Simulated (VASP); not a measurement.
# NbRu (P4/mmm) in VASP: a series of runs

Runs on NbRu. Level: PBEsol. Tasks: single point.

Program: VASP 6.6.1. These are calculated values, not measurements. Logs are shortened: lines on timing, memory, paths and dates and some standing lists are left out, and cuts for length are marked.

**1. The cell of the first run**

Symmetry: P4/mmm, No. 123, tetragonal system. The conventional cell has a = 3.184 Å, b = 3.184 Å, c = 3.264 Å, α = 90.00°, β = 90.00°, γ = 90.00°. Within 3.7 Å of Nb (site symmetry 4/mmm) lie 8 Ru at 2.78 Å and 6 Nb at 3.18 to 3.26 Å. Ru (site symmetry 4/mmm) has 8 Nb at 2.78 Å and 6 Ru at 3.18 to 3.26 Å within 3.7 Å.

**2. Single point, PBEsol (strain +0.000 along x and y, +0.025 along z)**

The input, INCAR:

```
SYSTEM = NbRu
  ALGO = Fast
  EDIFF = 1E-7
  ENCUT = 520
  GGA = PS
  ISIF = 2
  ISMEAR = 0
  LASPH = .TRUE.
  LCHARG = .FALSE.
  LREAL = .FALSE.
  LWAVE = .FALSE.
  NBANDS = 20
  NELM = 80
  PREC = Accurate
  SIGMA = 0.15
```

The input, KPOINTS:

```
k-points
0
G
  16 16 16
  0 0 0
```

The input, POSCAR:

```
NbRu
1.0
    3.1840000000      0.0000000000      0.0000000000
    0.0000000000      3.1840000000      0.0000000000
    0.0000000000      0.0000000000      3.2636000000
Nb Ru
1 1
Direct
    0.0000000000      0.0000000000      0.0000000000
    0.5000000000      0.5000000000      0.5000000000
```

Potentials or basis: VASP PAW PBE potentials, release 64 (Nb_sv, Ru_pv).

On the command line:

```
> cat potpaw_PBE.64/Nb_sv/POTCAR potpaw_PBE.64/Ru_pv/POTCAR > POTCAR
> mpirun -np 1 vasp_std > vasp.out
```

OUTCAR:

```text
SYSTEM = NbRu
   EDIFF = 1E-7
   ENCUT = 520
   GGA = PS
   ISIF = 2
   ISMEAR = 0
   LASPH = .TRUE.
   LREAL = .FALSE.
   NELM = 80
   PREC = Accurate

 ion  position               nearest neighbor table
   1  0.000  0.000  0.000-   2 2.78   2 2.78   2 2.78   2 2.78   2 2.78   2 2.78   2 2.78   2 2.78

   2  0.500  0.500  0.500-   1 2.78   1 2.78   1 2.78   1 2.78   1 2.78   1 2.78   1 2.78   1 2.78

  LATTYP: Found a simple tetragonal cell.
 ALAT       =     3.1840000000
 C/A-ratio  =     1.0250000000

  Lattice vectors:

 A1 = (   3.1840000000,   0.0000000000,   0.0000000000)
 A2 = (   0.0000000000,   3.1840000000,   0.0000000000)
 A3 = (   0.0000000000,   0.0000000000,   3.2636000000)

Analysis of symmetry for initial positions (statically):
=====================================================================
 Subroutine PRICEL returns:
 Original cell was already a primitive cell.

 Routine SETGRP: Setting up the symmetry group for a
 simple tetragonal supercell.

 Subroutine GETGRP returns: Found 16 space group operations
 (whereof 16 operations were pure point group operations)
 out of a pool of 16 trial point group operations.

The static configuration has the point symmetry D_4h.

Analysis of symmetry for dynamics (positions and initial velocities):
=====================================================================
 Subroutine PRICEL returns:
 Original cell was already a primitive cell.

 Routine SETGRP: Setting up the symmetry group for a
 simple tetragonal supercell.

 Subroutine GETGRP returns: Found 16 space group operations
 (whereof 16 operations were pure point group operations)
 out of a pool of 16 trial point group operations.

The dynamic configuration has the point symmetry D_4h.

 Subroutine INISYM returns: Found 16 space group operations
 (whereof 16 operations are pure point group operations),
 and found     1 'primitive' translations

----------------------------------------------------------------------------------------

                                     Primitive cell

  volume of cell :      33.0859

  direct lattice vectors                    reciprocal lattice vectors
     3.184000000  0.000000000  0.000000000     0.314070352  0.000000000  0.000000000
     0.000000000  3.184000000  0.000000000     0.000000000  0.314070352  0.000000000
     0.000000000  0.000000000  3.263600000     0.000000000  0.000000000  0.306410099

  length of vectors
     3.184000000  3.184000000  3.263600000     0.314070352  0.314070352  0.306410099

  position of ions in fractional coordinates (direct lattice)
     0.000000000  0.000000000  0.000000000
     0.500000000  0.500000000  0.500000000

  ion indices of the primitive-cell ions
   primitive index   ion index
                 1           1
                 2           2

----------------------------------------------------------------------------------------

 KPOINTS: k-points

Automatic generation of k-mesh.
 Grid dimensions read from file:
 generate k-points for:   16   16   16

 Generating k-lattice:

  Cartesian coordinates                     Fractional coordinates (reciprocal lattice)
     0.019629397  0.000000000  0.000000000     0.062500000  0.000000000  0.000000000
     0.000000000  0.019629397  0.000000000     0.000000000  0.062500000  0.000000000
     0.000000000  0.000000000  0.019150631     0.000000000  0.000000000  0.062500000

  Length of vectors
     0.019629397  0.019629397  0.019150631

  Shift w.r.t. Gamma in fractional coordinates (k-lattice)
     0.000000000  0.000000000  0.000000000

 Subroutine IBZKPT returns following result:
 ===========================================

 Found    405 irreducible k-points:

 Following reciprocal coordinates:
            Coordinates               Weight
  0.000000  0.000000  0.000000      1.000000
  0.062500  0.000000  0.000000      4.000000
  0.125000  0.000000  0.000000      4.000000
  0.187500  0.000000  0.000000      4.000000
  0.250000  0.000000  0.000000      4.000000
  0.312500  0.000000  0.000000      4.000000
[... 16 lines left out ...]
  0.437500  0.125000  0.000000      8.000000
  0.500000  0.125000  0.000000      4.000000
 [... further k-points ...]
   k-points           NKPTS =    405   k-points in BZ     NKDIM =    405   number of bands    NBANDS=     20
   number of dos      NEDOS =    301   number of ions     NIONS =      2
   total plane-waves  NPLWV =  13824
   dimension x,y,z NGX =    24 NGY =   24 NGZ =   24
   dimension x,y,z NGXF=    48 NGYF=   48 NGZF=   48
   ions per type =               1   1
   NGX,Y,Z   is equivalent  to a cutoff of  12.53, 12.53, 12.23 a.u.
   NGXF,Y,Z  is equivalent  to a cutoff of  25.06, 25.06, 24.45 a.u.
 SYSTEM =  NbRu
   PREC   = accura    normal or accurate (medium, high low for compatibility)
   ISTART =      0    job   : 0-new  1-cont  2-samecut
   ICHARG =      2    charge: 1-file 2-atom 10-const
   ISPIN  =      1    spin polarized calculation?
   LNONCOLLINEAR =      F non collinear calculations
   LSORBIT =      F    spin-orbit coupling
   LASPH  =      T    aspherical Exc in radial PAW
   ENCUT  =  520.0 eV  38.22 Ry    6.18 a.u.   5.92  5.92  6.07*2*pi/ulx,y,z
   NELM   =     80;   NELMIN=  2; NELMDL= -5     # of ELM steps
   EDIFF  = 0.1E-06   stopping-criterion for ELM
   LREAL  =      F    real-space projection
   EDIFFG = 0.1E-05   stopping-criterion for IOM
   NSW    =      0    number of steps for IOM
   IBRION =     -1    ionic relax: 0-MD 1-quasi-New 2-CG
   NFREE  =      0    steps in history (QN), initial steepest desc. (CG)
   ISIF   =      2    stress and relaxation
   ISYM   =      2    0-nonsym 1-usesym 2-fastsym
   POTIM  = 0.5000    time-step for ionic-motion
   TEBEG  =    0.0;   TEEND  =   0.0 temperature during run
   PSTRESS=    0.0 pullay stress
   NELECT =      27.0000    total number of electrons
   NUPDOWN=      -1.0000    fix difference up-down
   EMIN   =  10.00;   EMAX   =-10.00  energy-range for DOS
   EFERMI =   0.00;   METHOD = LEGACY
   ISMEAR =     0;   SIGMA  =   0.15  broadening in eV -4-tet -1-fermi 0-gaus
   EFERMI_NEDOS =   21; number of points for ismear=-14 and -15
   IALGO  =     68    algorithm
   IMIX   =      4    mixing-type and parameters
     AMIX     =   0.40;   BMIX     =  1.00
     AMIX_MAG =   1.60;   BMIX_MAG =  1.00
  volume/ion in A,a.u.               =      16.54       111.64
  Fermi-wavevector in a.u.,A,eV,Ry     =   1.529848  2.890994 31.843568  2.340436
  Thomas-Fermi vector in A             =   2.637413
   LORBIT       =      0    0 simple, 1 ext, 2 COOP (PROOUT), +10 PAW based schemes
   GGA     = PS    functional components
   LHFCALC =     F    Hartree Fock is set to
   AEXX    =    0.0000 exact exchange contribution
   IVDW    =     0    specifies the selected vdW correction
   LEPSILON=     F    determine dielectric tensor
   LRPA    =     F    only Hartree local field effects (RPA)
 non-spin polarized calculation
 RMM-DIIS sequential band-by-band and
 Gauss-broadening in eV      SIGMA  =   0.15
  energy-cutoff  :      520.00
  volume of cell :       33.09
 maximum number of plane-waves:       920
 NGX is ok and might be reduce to    24
   NGX = 11   NGY = 11   NGZ = 13

 number of electron      27.0000003 magnetization

 Free energy of the ion-electron system (eV)
  ---------------------------------------------------
  ext. energy  EPLUGINS =         0.00000000
  ---------------------------------------------------
  free energy    TOTEN  =       -21.33989131 eV

  energy without entropy =      -21.30203786  energy(sigma->0) =      -21.32096459

 E-fermi :  11.7742     XC(G=0): -13.0944

 val. band max:       11.7736841523   @ k =   0.5000   0.1250   0.1875
 cond. band min:      11.7782559436   @ k =   0.5000   0.3750   0.3750
 fundamental gap:      0.0045717913
 Fermi energy:        11.7741611250

 k-point     1 :       0.0000    0.0000    0.0000
  band No.  band energies     occupation
      1     -43.7598      2.00000
      2     -31.1767      2.00000
      3     -31.1767      2.00000
      4     -31.1743      2.00000
      5     -19.6685      2.00000
      6     -19.6358      2.00000
[... 12 lines left out ...]
     19      19.4807      0.00000
     20      20.1257      0.00000

 k-point     2 :       0.0625    0.0000    0.0000
  band No.  band energies     occupation
      1     -43.7588      2.00000
      2     -31.1801      2.00000
      3     -31.1762      2.00000
      4     -31.1738      2.00000
      5     -19.6682      2.00000
      6     -19.6508      2.00000
[... 12 lines left out ...]
     19      19.8168      0.00000
     20      19.8693      0.00000

 k-point     3 :       0.1250    0.0000    0.0000
  band No.  band energies     occupation
      1     -43.7560      2.00000
      2     -31.1896      2.00000
      3     -31.1748      2.00000
      4     -31.1723      2.00000
      5     -19.6933      2.00000
      6     -19.6673      2.00000
[... 12 lines left out ...]
     19      19.1692      0.00000
     20      20.6696      0.00000

 k-point     4 :       0.1875    0.0000    0.0000
  band No.  band energies     occupation
      1     -43.7517      2.00000
      2     -31.2037      2.00000
      3     -31.1726      2.00000
      4     -31.1699      2.00000
      5     -19.7563      2.00000
      6     -19.6659      2.00000
[... 12 lines left out ...]
     19      18.2708      0.00000
     20      21.9905      0.00000

 k-point     5 :       0.2500    0.0000    0.0000
  band No.  band energies     occupation
      1     -43.7467      2.00000
      2     -31.2204      2.00000
      3     -31.1701      2.00000
      4     -31.1672      2.00000
      5     -19.8299      2.00000
      6     -19.6643      2.00000
[... 12 lines left out ...]
     19      17.3564      0.00000
     20      23.0667      0.00000

 k-point     6 :       0.3125    0.0000    0.0000
  band No.  band energies     occupation
      1     -43.7417      2.00000
      2     -31.2370      2.00000
      3     -31.1675      2.00000
      4     -31.1645      2.00000
      5     -19.9027      2.00000
      6     -19.6628      2.00000
[... 12 lines left out ...]
     19      16.5906      0.00000
     20      24.6150      0.00000

 k-point     7 :       0.3750    0.0000    0.0000
  band No.  band energies     occupation
      1     -43.7374      2.00000
      2     -31.2510      2.00000
      3     -31.1653      2.00000
      4     -31.1622      2.00000
      5     -19.9637      2.00000
      6     -19.6614      2.00000
[... 12 lines left out ...]
     19      16.1127      0.00000
     20      25.6832      0.00000
[... 277 lines left out ...]
 k-point    20 :       0.2500    0.1250    0.0000
  band No.  band energies     occupation
      1     -43.7424      2.00000
      2     -31.2205      2.00000
      3     -31.1841      2.00000
      4     -31.1654      2.00000
      5     -19.8240      2.00000
      6     -19.6813      2.00000
[... 12 lines left out ...]
     19      18.0373      0.00000
     20      22.3241      0.00000

 k-point    21 :       0.3125    0.1250    0.0000
  band No.  band energies     occupation
      1     -43.7372      2.00000
      2     -31.2376      2.00000
      3     -31.1824      2.00000
      4     -31.1628      2.00000
      5     -19.8942      2.00000
      6     -19.6776      2.00000
[... 12 lines left out ...]
     19      17.1146      0.00000
     20      23.3520      0.00000

 k-point    22 :       0.3750    0.1250    0.0000
  band No.  band energies     occupation
      1     -43.7328      2.00000
      2     -31.2520      2.00000
      3     -31.1810      2.00000
      4     -31.1606      2.00000
      5     -19.9532      2.00000
      6     -19.6744      2.00000
[... 12 lines left out ...]
     19      16.4126      0.00000
     20      24.2197      0.00000

 k-point    23 :       0.4375    0.1250    0.0000
  band No.  band energies     occupation
      1     -43.7299      2.00000
      2     -31.2617      2.00000
      3     -31.1800      2.00000
      4     -31.1592      2.00000
      5     -19.9923      2.00000
      6     -19.6723      2.00000
[... 12 lines left out ...]
     19      16.0236      0.00000
     20      24.8181      0.00000

 k-point    24 :       0.5000    0.1250    0.0000
  band No.  band energies     occupation
      1     -43.7289      2.00000
      2     -31.2650      2.00000
      3     -31.1796      2.00000
      4     -31.1586      2.00000
      5     -20.0060      2.00000
      6     -19.6715      2.00000
[... 12 lines left out ...]
     19      15.9129      0.00000
     20      25.0529      0.00000

 [... further k-points ...]
[... 5 lines left out ...]
  --------------------------------------------------------------------------------------
  -------------------------------------------------------------------------------------
  Total       -3.3290483     -3.3290483     -2.5849551      0.0000000      0.0000000      0.0000000
  in kB     -161.2083907   -161.2083907   -125.1758507      0.0000000      0.0000000      0.0000000
  external PRESSURE =    -149.1975440 kB  Pullay stress =       0.0000000 kB

 VOLUME and BASIS-vectors are now :
 -----------------------------------------------------------------------------
  energy-cutoff  :      520.00
  volume of cell :       33.09
      direct lattice vectors                 reciprocal lattice vectors
     3.184000000  0.000000000  0.000000000     0.314070352  0.000000000  0.000000000
     0.000000000  3.184000000  0.000000000     0.000000000  0.314070352  0.000000000
     0.000000000  0.000000000  3.263600000     0.000000000  0.000000000  0.306410099

 POSITION                                       TOTAL-FORCE (eV/Angst)
 -----------------------------------------------------------------------------------
      0.00000      0.00000      0.00000         0.000000      0.000000      0.000000
      1.59200      1.59200      1.63180         0.000000      0.000000      0.000000
 -----------------------------------------------------------------------------------
    total drift:                                0.000000      0.000000     -0.000000

  FREE ENERGIE OF THE ION-ELECTRON SYSTEM (eV)
  ---------------------------------------------------
  free  energy   TOTEN  =       -21.3398913139 eV

  energy  without entropy=      -21.3020378569  energy(sigma->0) =      -21.32096459
```

Run time: 12 min. Hardware: 1 thread of Oxide Virtual Turin-like, shared host; peak memory 0.33 GiB.

What came out:

| Quantity | Value |
| --- | --- |
| Free energy | -21.3399 eV |
| Pressure | -14.9 GPa |
| Band gap on the k mesh | zero (an odd number of electrons rules out a gap without spin polarisation) |

Caveat: the cell differs from its parent crystal (strain +0.000 along x and y, +0.025 along z); the cell stands under tension; the PAW data sets were made with another functional, which shifts forces and pressure a little.

**3. Single point, PBEsol (strain +0.025 along x and y, -0.025 along z)**

The input, INCAR:

```
SYSTEM = NbRu
PREC = Accurate
ENCUT = 520
EDIFF = 1E-6
ISMEAR = 0
SIGMA = 0.15
LREAL = .False.
LASPH = .True.
NELM = 60
ALGO = Fast
ISIF = 2
LWAVE = .False.
LCHARG = .False.
GGA = PS
NBANDS = 20
```

The input, KPOINTS:

```
regular mesh
0
Gamma
  16 16 16
  0 0 0
```

The input, POSCAR:

```
NbRu
1.0
    3.2636000000      0.0000000000      0.0000000000
    0.0000000000      3.2636000000      0.0000000000
    0.0000000000      0.0000000000      3.1044000000
Nb Ru
1 1
Direct
    0.0000000000      0.0000000000      0.0000000000
    0.5000000000      0.5000000000      0.5000000000
```

Potentials or basis: VASP PAW PBE potentials, release 64 (Nb_sv, Ru_pv).

On the command line:

```
> cat potpaw_PBE.64/Nb_sv/POTCAR potpaw_PBE.64/Ru_pv/POTCAR > POTCAR
> mpirun -np 1 vasp_std > vasp.out
```

OUTCAR:

```text
SYSTEM = NbRu
   PREC = Accurate
   ENCUT = 520
   EDIFF = 1E-6
   ISMEAR = 0
   LREAL = .False.
   LASPH = .True.
   NELM = 60
   ISIF = 2
   GGA = PS

 ion  position               nearest neighbor table
   1  0.000  0.000  0.000-   2 2.78   2 2.78   2 2.78   2 2.78   2 2.78   2 2.78   2 2.78   2 2.78

   2  0.500  0.500  0.500-   1 2.78   1 2.78   1 2.78   1 2.78   1 2.78   1 2.78   1 2.78   1 2.78

  LATTYP: Found a simple tetragonal cell.
 ALAT       =     3.2636000000
 C/A-ratio  =     0.9512195122

  Lattice vectors:

 A1 = (   3.2636000000,   0.0000000000,   0.0000000000)
[... 192 lines left out ...]
      6     -19.6697      2.00000
[... 541 lines left out ...]
     19      15.4396      0.00000
     20      24.8711      0.00000

 [... further k-points ...]
[... 5 lines left out ...]
  --------------------------------------------------------------------------------------
  -------------------------------------------------------------------------------------
  Total       -2.9777557     -2.9777557     -3.2938583      0.0000000      0.0000000      0.0000000
  in kB     -144.2873063   -144.2873063   -159.6040728      0.0000000      0.0000000      0.0000000
  external PRESSURE =    -149.3928952 kB  Pullay stress =       0.0000000 kB

 VOLUME and BASIS-vectors are now :
 -----------------------------------------------------------------------------
  energy-cutoff  :      520.00
  volume of cell :       33.07
      direct lattice vectors                 reciprocal lattice vectors
     3.263600000  0.000000000  0.000000000     0.306410099  0.000000000  0.000000000
     0.000000000  3.263600000  0.000000000     0.000000000  0.306410099  0.000000000
     0.000000000  0.000000000  3.104400000     0.000000000  0.000000000  0.322123438

 POSITION                                       TOTAL-FORCE (eV/Angst)
 -----------------------------------------------------------------------------------
      0.00000      0.00000      0.00000         0.000000      0.000000      0.000000
      1.63180      1.63180      1.55220         0.000000      0.000000      0.000000
 -----------------------------------------------------------------------------------
    total drift:                                0.000000     -0.000000     -0.000000

  FREE ENERGIE OF THE ION-ELECTRON SYSTEM (eV)
  ---------------------------------------------------
  free  energy   TOTEN  =       -21.3478633872 eV

  energy  without entropy=      -21.3117552085  energy(sigma->0) =      -21.32980930
```

Run time: 8.3 min. Hardware: 1 thread of Oxide Virtual Turin-like, shared host; peak memory 0.33 GiB.

What came out:

```yaml
Free_energy: -21.3479 eV
Pressure: -14.9 GPa
Band_gap_on_the_k_mesh: zero (an odd number of electrons rules out a gap without spin polarisation)
```

Caveat: the cell differs from its parent crystal (strain +0.025 along x and y, -0.025 along z); the cell stands under tension; the PAW data sets were made with another functional, which shifts forces and pressure a little.
